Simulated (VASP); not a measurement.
# ZrNi3 in VASP: single point with PBEsol

Aim: the single point of ZrNi3 with PBEsol.

All numbers are computed with VASP 6.6.1; they aren't measurements. Logs are shortened: lines on timing, memory, paths and dates and some standing lists are left out, and cuts for length are marked.

**1. The cell of the first run**

The typed cell holds 8 atoms: a = 5.370 Å, b = 5.370 Å, c = 4.356 Å, α = 90.00°, β = 90.00°, γ = 120.00°.

**2. Single point, PBEsol**

Input file INCAR:

```
SYSTEM = ZrNi3
PREC     = Accurate       ! precision mode
ENCUT    = 520            ! plane-wave cutoff, eV
EDIFF    = 1E-6           ! SCF threshold, eV
ISMEAR   = -1             ! smearing method
SIGMA    = 0.1            ! smearing width, eV
LREAL    = .FALSE.        ! projectors in reciprocal space
LASPH    = .TRUE.         ! aspherical terms in the spheres
NELM     = 100            ! most SCF steps
ALGO     = Normal         ! electronic algorithm
ISIF     = 2              ! what is computed and relaxed
LWAVE    = .FALSE.        ! write WAVECAR
LCHARG   = .FALSE.        ! write CHGCAR
GGA      = PS             ! functional
NBANDS   = 52             ! bands
LUSENCCL = .FALSE.
```

Input file KPOINTS:

```
Automatic mesh
0
G
  7 7 8
  0 0 0
```

Input file POSCAR:

```
ZrNi3
1.0
    5.3700922100      0.0000000000      0.0000000000
   -2.6850461000      4.6506389700      0.0000000000
    0.0000000000      0.0000000000      4.3559542800
Ni Zr
6 2
Direct
    0.8400000000      0.6800000000      0.2500000000
    0.1600000000      0.8400000000      0.7500000000
    0.3200000000      0.1600000000      0.2500000000
    0.1600000000      0.3200000000      0.7500000000
    0.8400000000      0.1600000000      0.2500000000
    0.6800000000      0.8400000000      0.7500000000
    0.3333000000      0.6667000000      0.2500000000
    0.6666000000      0.3333000000      0.7500000000
```

Potentials or basis: VASP PAW PBE potentials, release 64 (Ni, Zr_sv).

Command:

```sh
$ cat potpaw_PBE.64/Ni/POTCAR potpaw_PBE.64/Zr_sv/POTCAR > POTCAR
$ mpirun -np 1 vasp_std > vasp.out
```

OUTCAR:

```text
SYSTEM = ZrNi3
   PREC = Accurate
   ENCUT = 520
   EDIFF = 1E-6
   ISMEAR = -1
   LREAL = .FALSE.
   LASPH = .TRUE.
   NELM = 100
   ISIF = 2
   GGA = PS

 ion  position               nearest neighbor table
   1  0.840  0.680  0.250-   5 2.58   3 2.58   6 2.64   6 2.64   2 2.64   2 2.64   7 2.69   7 2.69
                             8 2.71   8 2.71   5 2.79   3 2.79
   2  0.160  0.840  0.750-   6 2.58   4 2.58   1 2.64   1 2.64   3 2.64   3 2.64   8 2.69   8 2.69
                             7 2.71   7 2.71   6 2.79   4 2.79
   3  0.320  0.160  0.250-   5 2.58   1 2.58   4 2.64   4 2.64   2 2.64   2 2.64   7 2.69   7 2.69
                             8 2.71   8 2.71   5 2.79   1 2.79
   4  0.160  0.320  0.750-   2 2.58   6 2.58   3 2.64   3 2.64   5 2.64   5 2.64   8 2.69   8 2.69
                             7 2.71   7 2.71   2 2.79   6 2.79
   5  0.840  0.160  0.250-   3 2.58   1 2.58   4 2.64   4 2.64   6 2.64   6 2.64   7 2.69   7 2.69
                             8 2.71   8 2.71   3 2.79   1 2.79
   6  0.680  0.840  0.750-   2 2.58   4 2.58   1 2.64   1 2.64   5 2.64   5 2.64   8 2.69   8 2.69
                             7 2.71   7 2.71   2 2.79   4 2.79
   7  0.333  0.667  0.250-   1 2.69   3 2.69   5 2.69   5 2.69   1 2.69   3 2.69   2 2.71   2 2.71
                             6 2.71   6 2.71   4 2.71   4 2.71   8 3.79   8 3.79   8 3.79   8 3.79
   8  0.667  0.333  0.750-   4 2.69   2 2.69   6 2.69   6 2.69   4 2.69   2 2.69   3 2.71   3 2.71
                             5 2.71   5 2.71   1 2.71   1 2.71   7 3.79   7 3.79   7 3.79   7 3.79

  LATTYP: Found a hexagonal cell.
 ALAT       =     5.3700922100
 C/A-ratio  =     0.8111507419

  Lattice vectors:

 A1 = (   5.3700922100,   0.0000000000,   0.0000000000)
 A2 = (  -2.6850461000,   4.6506389700,   0.0000000000)
 A3 = (   0.0000000000,   0.0000000000,   4.3559542800)

Analysis of symmetry for initial positions (statically):
=====================================================================
 Subroutine PRICEL returns:
 Original cell was already a primitive cell.

 Routine SETGRP: Setting up the symmetry group for a
 hexagonal supercell.

 Subroutine GETGRP returns: Found  4 space group operations
 (whereof  2 operations were pure point group operations)
 out of a pool of 24 trial point group operations.

The static configuration has the point symmetry C_2 .
 The point group associated with its full space group is C_2v.

Analysis of symmetry for dynamics (positions and initial velocities):
=====================================================================
 Subroutine PRICEL returns:
 Original cell was already a primitive cell.

 Routine SETGRP: Setting up the symmetry group for a
 hexagonal supercell.

 Subroutine GETGRP returns: Found  4 space group operations
 (whereof  2 operations were pure point group operations)
 out of a pool of 24 trial point group operations.

The dynamic configuration has the point symmetry C_2 .
 The point group associated with its full space group is C_2v.

 Subroutine INISYM returns: Found  4 space group operations
 (whereof  2 operations are pure point group operations),
 and found     1 'primitive' translations

----------------------------------------------------------------------------------------

                                     Primitive cell

  volume of cell :     108.7872

  direct lattice vectors                    reciprocal lattice vectors
     5.370092210  0.000000000  0.000000000     0.186216542  0.107512108 -0.000000000
    -2.685046100  4.650638970  0.000000000     0.000000000  0.215024216  0.000000000
     0.000000000  0.000000000  4.355954280     0.000000000 -0.000000000  0.229570821

  length of vectors
     5.370092210  5.370094542  4.355954280     0.215024310  0.215024216  0.229570821

  position of ions in fractional coordinates (direct lattice)
     0.840000000  0.680000000  0.250000000
     0.160000000  0.840000000  0.750000000
     0.320000000  0.160000000  0.250000000
     0.160000000  0.320000000  0.750000000
     0.840000000  0.160000000  0.250000000
     0.680000000  0.840000000  0.750000000
     0.333300000  0.666700000  0.250000000
     0.666600000  0.333300000  0.750000000

  ion indices of the primitive-cell ions
   primitive index   ion index
                 1           1
                 2           2
                 3           3
                 4           4
                 5           5
                 6           6
                 7           7
                 8           8

----------------------------------------------------------------------------------------

 KPOINTS: Automatic mesh

Automatic generation of k-mesh.
 Grid dimensions read from file:
 generate k-points for:    7    7    8

 Generating k-lattice:

  Cartesian coordinates                     Fractional coordinates (reciprocal lattice)
     0.026602363  0.015358873 -0.000000000     0.142857143  0.000000000  0.000000000
     0.000000000  0.030717745  0.000000000     0.000000000  0.142857143  0.000000000
     0.000000000 -0.000000000  0.028696353     0.000000000  0.000000000  0.125000000

  Length of vectors
     0.030717759  0.030717745  0.028696353

  Shift w.r.t. Gamma in fractional coordinates (k-lattice)
     0.000000000  0.000000000  0.000000000

 Subroutine IBZKPT returns following result:
 ===========================================

 Found     80 irreducible k-points:

 Following reciprocal coordinates:
            Coordinates               Weight
  0.000000  0.000000  0.000000      1.000000
  0.142857  0.000000  0.000000      4.000000
  0.000000  0.142857  0.000000      2.000000
  0.285714  0.000000  0.000000      4.000000
  0.000000  0.285714  0.000000      2.000000
  0.428571  0.000000  0.000000      4.000000
[... 16 lines left out ...]
  0.000000  0.428571  0.125000      4.000000
  0.142857  0.142857  0.125000      8.000000
 [... further k-points ...]
   k-points           NKPTS =     80   k-points in BZ     NKDIM =     80   number of bands    NBANDS=     52
   number of dos      NEDOS =    301   number of ions     NIONS =      8
   total plane-waves  NPLWV =  51200
   dimension x,y,z NGX =    40 NGY =   40 NGZ =   32
   dimension x,y,z NGXF=    80 NGYF=   80 NGZF=   64
   ions per type =               6   2
   NGX,Y,Z   is equivalent  to a cutoff of  12.38, 12.38, 12.21 a.u.
   NGXF,Y,Z  is equivalent  to a cutoff of  24.77, 24.77, 24.43 a.u.
 SYSTEM =  ZrNi3
   PREC   = accura    normal or accurate (medium, high low for compatibility)
   ISTART =      0    job   : 0-new  1-cont  2-samecut
   ICHARG =      2    charge: 1-file 2-atom 10-const
   ISPIN  =      1    spin polarized calculation?
   LNONCOLLINEAR =      F non collinear calculations
   LSORBIT =      F    spin-orbit coupling
   LASPH  =      T    aspherical Exc in radial PAW
   ENCUT  =  520.0 eV  38.22 Ry    6.18 a.u.   9.98  9.98  8.10*2*pi/ulx,y,z
   NELM   =    100;   NELMIN=  2; NELMDL= -5     # of ELM steps
   EDIFF  = 0.1E-05   stopping-criterion for ELM
   LREAL  =      F    real-space projection
   EDIFFG = 0.1E-04   stopping-criterion for IOM
   NSW    =      0    number of steps for IOM
   IBRION =     -1    ionic relax: 0-MD 1-quasi-New 2-CG
   NFREE  =      0    steps in history (QN), initial steepest desc. (CG)
   ISIF   =      2    stress and relaxation
   ISYM   =      2    0-nonsym 1-usesym 2-fastsym
   POTIM  = 0.5000    time-step for ionic-motion
   TEBEG  =    0.0;   TEEND  =   0.0 temperature during run
   PSTRESS=    0.0 pullay stress
   NELECT =      84.0000    total number of electrons
   NUPDOWN=      -1.0000    fix difference up-down
   EMIN   =  10.00;   EMAX   =-10.00  energy-range for DOS
   EFERMI =   0.00;   METHOD = LEGACY
   ISMEAR =    -1;   SIGMA  =   0.10  broadening in eV -4-tet -1-fermi 0-gaus
   EFERMI_NEDOS =   21; number of points for ismear=-14 and -15
   IALGO  =     38    algorithm
   IMIX   =      4    mixing-type and parameters
     AMIX     =   0.40;   BMIX     =  1.00
     AMIX_MAG =   1.60;   BMIX_MAG =  1.00
  volume/ion in A,a.u.               =      13.60        91.77
  Fermi-wavevector in a.u.,A,eV,Ry     =   1.501904  2.838186 30.690854  2.255714
  Thomas-Fermi vector in A             =   2.613214
   LORBIT       =      0    0 simple, 1 ext, 2 COOP (PROOUT), +10 PAW based schemes
   GGA     = PS    functional components
   LHFCALC =     F    Hartree Fock is set to
   AEXX    =    0.0000 exact exchange contribution
   IVDW    =     0    specifies the selected vdW correction
   LEPSILON=     F    determine dielectric tensor
   LRPA    =     F    only Hartree local field effects (RPA)
 non-spin polarized calculation
  energy-cutoff  :      520.00
  volume of cell :      108.79
 maximum number of plane-waves:      2948
   NGX = 19   NGY = 19   NGZ = 17

 number of electron      84.0000032 magnetization

 Free energy of the ion-electron system (eV)
  ---------------------------------------------------
  ext. energy  EPLUGINS =         0.00000000
  ---------------------------------------------------
  free energy    TOTEN  =       -58.61287156 eV

  energy without entropy =      -58.51543757  energy(sigma->0) =      -58.56415457

 E-fermi :   9.2209     XC(G=0): -12.6825

 val. band max:        9.2174481759   @ k =   0.2857   0.2857   0.5000
 cond. band min:       9.2575932922   @ k =  -0.1429   0.4286   0.3750
 fundamental gap:      0.0401451162
 Fermi energy:         9.2209061456

 k-point     1 :       0.0000    0.0000    0.0000
  band No.  band energies     occupation
      1     -39.3043      2.00000
      2     -39.2864      2.00000
      3     -17.4811      2.00000
      4     -17.4811      2.00000
      5     -17.4021      2.00000
      6     -17.3887      2.00000
[... 44 lines left out ...]
     51      13.4598      0.00000
     52      13.4603      0.00000

 k-point     2 :       0.1429    0.0000    0.0000
  band No.  band energies     occupation
      1     -39.3033      2.00000
      2     -39.2871      2.00000
      3     -17.4847      2.00000
      4     -17.4813      2.00000
      5     -17.3982      2.00000
      6     -17.3948      2.00000
[... 44 lines left out ...]
     51      12.8371      0.00000
     52      12.8527      0.00000

 k-point     3 :       0.0000    0.1429    0.0000
  band No.  band energies     occupation
      1     -39.3033      2.00000
      2     -39.2871      2.00000
      3     -17.4847      2.00000
      4     -17.4813      2.00000
      5     -17.3982      2.00000
      6     -17.3947      2.00000
[... 44 lines left out ...]
     51      12.8374      0.00000
     52      12.8524      0.00000
[... 1046 lines left out ...]
 k-point    23 :       0.0000    0.4286    0.1250
  band No.  band energies     occupation
      1     -39.2977      2.00000
      2     -39.2913      2.00000
      3     -17.4932      2.00000
      4     -17.4818      2.00000
      5     -17.4293      2.00000
      6     -17.3861      2.00000
[... 44 lines left out ...]
     51      12.5306      0.00000
     52      13.9161      0.00000

 k-point    24 :       0.1429    0.1429    0.1250
  band No.  band energies     occupation
      1     -39.3010      2.00000
      2     -39.2887      2.00000
      3     -17.4875      2.00000
      4     -17.4788      2.00000
      5     -17.4106      2.00000
      6     -17.3900      2.00000
[... 44 lines left out ...]
     51      12.3916      0.00000
     52      12.8127      0.00000

 [... further k-points ...]

------------------------ aborting loop because EDIFF is reached ----------------------------------------

  FORCE on cell =-STRESS in cart. coord.  units (eV):
  Direction    XX          YY          ZZ          XY          YZ          ZX
  --------------------------------------------------------------------------------------
  -------------------------------------------------------------------------------------
  Total       -8.5122833     -8.5136494     -7.5156402     -0.0000000      0.0000000      0.0000000
  in kB     -125.3657695   -125.3858889   -110.6875770     -0.0000001      0.0000000      0.0000000
  external PRESSURE =    -120.4797451 kB  Pullay stress =       0.0000000 kB

 VOLUME and BASIS-vectors are now :
 -----------------------------------------------------------------------------
  energy-cutoff  :      520.00
  volume of cell :      108.79
      direct lattice vectors                 reciprocal lattice vectors
     5.370092210  0.000000000  0.000000000     0.186216542  0.107512108 -0.000000000
    -2.685046100  4.650638970  0.000000000     0.000000000  0.215024216  0.000000000
     0.000000000  0.000000000  4.355954280     0.000000000 -0.000000000  0.229570821

 POSITION                                       TOTAL-FORCE (eV/Angst)
 -----------------------------------------------------------------------------------
      2.68505      3.16243      1.08899        -0.000993      0.427195      0.000000
     -1.39622      3.90654      3.26697        -0.371105      0.213200      0.000000
      1.28882      0.74410      1.08899        -0.371105     -0.213200      0.000000
      0.00000      1.48820      3.26697        -0.000993     -0.427195      0.000000
      4.08127      0.74410      1.08899         0.369922     -0.213664      0.000000
      1.39622      3.90654      3.26697         0.369922      0.213664     -0.000000
     -0.00027      3.10058      1.08899         0.002176     -0.001278      0.000000
      2.68478      1.55006      3.26697         0.002176      0.001278      0.000000
 -----------------------------------------------------------------------------------
    total drift:                                0.000007     -0.000000      0.000000

  FREE ENERGIE OF THE ION-ELECTRON SYSTEM (eV)
  ---------------------------------------------------
  free  energy   TOTEN  =       -58.6128715596 eV

  energy  without entropy=      -58.5154375717  energy(sigma->0) =      -58.56415457
```

Wall time 9.3 min (1 × NVIDIA H100 80GB with 1 thread of AMD EPYC 7R13 (Zen 3), shared host); peak memory 1.5 GiB.

What came out:

| Item | Value |
| --- | --- |
| Free energy | -58.6129 eV |
| Pressure | -12.0 GPa |
| Largest force | 0.428 eV/Å |
| Band gap on the k mesh | zero (bands 42 and 43 overlap by 1.00 eV) |

Forces in eV/Å, atoms in the order of the input:
```
Ni  -0.001  0.427  0.000
Ni  -0.371  0.213  0.000
Ni  -0.371 -0.213  0.000
Ni  -0.001 -0.427  0.000
Ni   0.370 -0.214  0.000
Ni   0.370  0.214  0.000
Zr   0.002 -0.001  0.000
Zr   0.002  0.001  0.000
```

Stress tensor (GPa, compression positive):
```
-12.54   0.00   0.00
  0.00 -12.54   0.00
  0.00   0.00 -11.07
```

Caveat: the cell stands under tension; the PAW data sets were made with another functional, which shifts forces and pressure a little.
